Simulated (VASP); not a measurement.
# MnRh (Pm-3m) in VASP: further runs, part 2 of 2

VASP 6.6.1. Earlier steps stand in the parts before.

## 4. Single point, PBEsol, collinear spin, typed start (volume 11.665 Å^3 an atom, total moment held at 1.800 muB a cell)

Input file INCAR:

```
ALGO     = Normal         # electronic algorithm
EDIFF    = 1E-7           # SCF threshold, eV
ENCUT    = 520            # plane-wave cutoff, eV
GGA      = PS             # functional
ISIF     = 2              # what is computed and relaxed
ISMEAR   = 0              # smearing method
ISPIN    = 2              # spin polarisation
LASPH    = True           # aspherical terms in the spheres
LCHARG   = False          # write CHGCAR
LMAXMIX  = 4              # l up to which the mixer works
LORBIT   = 11             # projections on sites
LREAL    = False          # projectors in reciprocal space
LWAVE    = False          # write WAVECAR
MAGMOM   = 1.4 0.4        # initial moments
NBANDS   = 25             # bands
NELM     = 150            # most SCF steps
NUPDOWN  = 1.8            # fixed moment
PREC     = Accurate       # precision mode
SIGMA    = 0.15           # smearing width, eV
```

Input file KPOINTS:

```
k-points
0
Gamma
  16 16 16
```

Input file POSCAR:

```
MnRh
1.0
    2.8574035476      0.0000000000      0.0000000000
    0.0000000000      2.8574035476      0.0000000000
    0.0000000000      0.0000000000      2.8574035476
Mn Rh
1 1
Direct
    0.0000000000      0.0000000000      0.0000000000
    0.5000000000      0.5000000000      0.5000000000
```

Potentials or basis: VASP PAW PBE potentials, release 64 (Mn_pv, Rh_pv).

Started as:

```
$ cat potpaw_PBE.64/Mn_pv/POTCAR potpaw_PBE.64/Rh_pv/POTCAR > POTCAR
$ mpirun -np 1 vasp_std > vasp.out
```

OUTCAR:

```text
EDIFF = 1E-7
   ENCUT = 520
   GGA = PS
   ISIF = 2
   ISMEAR = 0
   ISPIN = 2
   LASPH = True
   LORBIT = 11
   LREAL = False
   NELM = 150
   NUPDOWN = 1.8
   PREC = Accurate

 ion  position               nearest neighbor table
   1  0.000  0.000  0.000-   2 2.47   2 2.47   2 2.47   2 2.47   2 2.47   2 2.47   2 2.47   2 2.47

   2  0.500  0.500  0.500-   1 2.47   1 2.47   1 2.47   1 2.47   1 2.47   1 2.47   1 2.47   1 2.47

  LATTYP: Found a simple cubic cell.
 ALAT       =     2.8574035476

  Lattice vectors:

[... 1561 lines left out ...]
  external PRESSURE =     227.3869149 kB  Pullay stress =       0.0000000 kB

 VOLUME and BASIS-vectors are now :
 -----------------------------------------------------------------------------
  energy-cutoff  :      520.00
  volume of cell :       23.33
      direct lattice vectors                 reciprocal lattice vectors
     2.857403548  0.000000000  0.000000000     0.349968068  0.000000000  0.000000000
     0.000000000  2.857403548  0.000000000     0.000000000  0.349968068  0.000000000
     0.000000000  0.000000000  2.857403548     0.000000000  0.000000000  0.349968068

 POSITION                                       TOTAL-FORCE (eV/Angst)
 -----------------------------------------------------------------------------------
      0.00000      0.00000      0.00000         0.000000      0.000000      0.000000
      1.42870      1.42870      1.42870         0.000000      0.000000      0.000000
 -----------------------------------------------------------------------------------
    total drift:                                0.000000      0.000000     -0.000000

  FREE ENERGIE OF THE ION-ELECTRON SYSTEM (eV)
  ---------------------------------------------------
  free  energy   TOTEN  =       -17.2242450973 eV

  energy  without entropy=      -17.1633209816  energy(sigma->0) =      -17.19378304

 total charge

# of ion       s       p       d       tot
------------------------------------------
    1        0.400   6.374   5.162  11.936
    2        0.467   6.385   7.189  14.041
--------------------------------------------------
tot          0.867  12.758  12.351  25.977

 magnetization (x)

# of ion       s       p       d       tot
------------------------------------------
    1        0.001   0.002   1.657   1.660
    2       -0.013  -0.019   0.144   0.112
--------------------------------------------------
tot         -0.013  -0.017   1.801   1.772
```

OSZICAR:

```text
N       E                     dE             d eps       ncg     rms          rms(c)
DAV:   1     0.287752279638E+03    0.28775E+03   -0.15708E+04 16988   0.142E+03
DAV:   2    -0.957781178757E+01   -0.29733E+03   -0.28378E+03 17030   0.415E+02
DAV:   3    -0.194092480066E+02   -0.98314E+01   -0.97167E+01 17929   0.842E+01
DAV:   4    -0.194900517082E+02   -0.80804E-01   -0.80764E-01 18634   0.757E+00
DAV:   5    -0.194911570618E+02   -0.11054E-02   -0.11047E-02 19296   0.915E-01    0.217E+01
DAV:   6    -0.240283762815E+02   -0.45372E+01   -0.55154E+01 16964   0.753E+01    0.319E+01
DAV:   7    -0.174392475984E+02    0.65891E+01   -0.48234E+01 17854   0.493E+01    0.702E+00
DAV:   8    -0.172121818220E+02    0.22707E+00   -0.83823E-01 19020   0.995E+00    0.143E+00
DAV:   9    -0.172211146982E+02   -0.89329E-02   -0.72489E-02 18690   0.179E+00    0.823E-01
DAV:  10    -0.172233498156E+02   -0.22351E-02   -0.12788E-02 18823   0.849E-01    0.511E-01
DAV:  11    -0.172239996620E+02   -0.64985E-03   -0.75868E-03 18548   0.579E-01    0.237E-01
DAV:  12    -0.172242465942E+02   -0.24693E-03   -0.57891E-04 19192   0.189E-01    0.871E-02
DAV:  13    -0.172242446969E+02    0.18973E-05   -0.40649E-05 18656   0.522E-02    0.338E-02
DAV:  14    -0.172242450428E+02   -0.34587E-06   -0.79962E-06 18528   0.272E-02    0.967E-03
DAV:  15    -0.172242447933E+02    0.24948E-06   -0.11506E-06 15479   0.892E-03    0.326E-03
DAV:  16    -0.172242449596E+02   -0.16636E-06   -0.30126E-07  9436   0.435E-03    0.149E-03
DAV:  17    -0.172242450804E+02   -0.12081E-06   -0.92415E-08  9046   0.186E-03    0.549E-04
DAV:  18    -0.172242450973E+02   -0.16811E-07   -0.21322E-08  8983   0.996E-04
   1 F= -.17224245E+02 E0= -.17193783E+02  d E =-.609241E-01  mag=     1.8000
```

It took 6.4 min on 1 thread of AMD EPYC 7R13, shared host; peak memory 0.23 GiB.

What came out:

```
Free energy                                           : -17.2242 eV
Pressure                                              : 22.7 GPa
Net moment                                            : 1.80 μB per cell
Site moments                                          : Mn +1.66; Rh +0.11 μB
Valence electrons inside the program's atomic spheres : Mn 11.94; Rh 14.04
```

Caveat: the PAW data sets were made with another functional, which shifts forces and pressure a little; the total moment is fixed, so each spin has its own Fermi level.

## 5. The runs side by side

| fixed moment (μB) | cell | pressure (GPa) | moment (μB) |
| --- | --- | --- | --- |
| 4.05 | volume 10.832 Å^3 an atom, total moment held at 4.050 muB a cell | 75.5 | 4.05 |
| 2.25 | volume 10.832 Å^3 an atom, total moment held at 2.250 muB a cell | 56.3 | 2.25 |
| 1.8 | volume 11.665 Å^3 an atom, total moment held at 1.800 muB a cell | 22.7 | 1.80 |

Alike in all rows: task single point; level PBEsol; potentials or basis VASP PAW PBE potentials, release 64 (Mn_pv, Rh_pv); spin collinear, typed start; k mesh 16 × 16 × 16; cutoff (eV) 520; smearing gaussian 0.15 eV.

Caveats: the PAW data sets were made with another functional, which shifts forces and pressure a little; the total moment is fixed, so each spin has its own Fermi level; the pressure on the cell as given is tens of GPa (some runs).

Absolute energies hang on the potentials; compare differences alone.
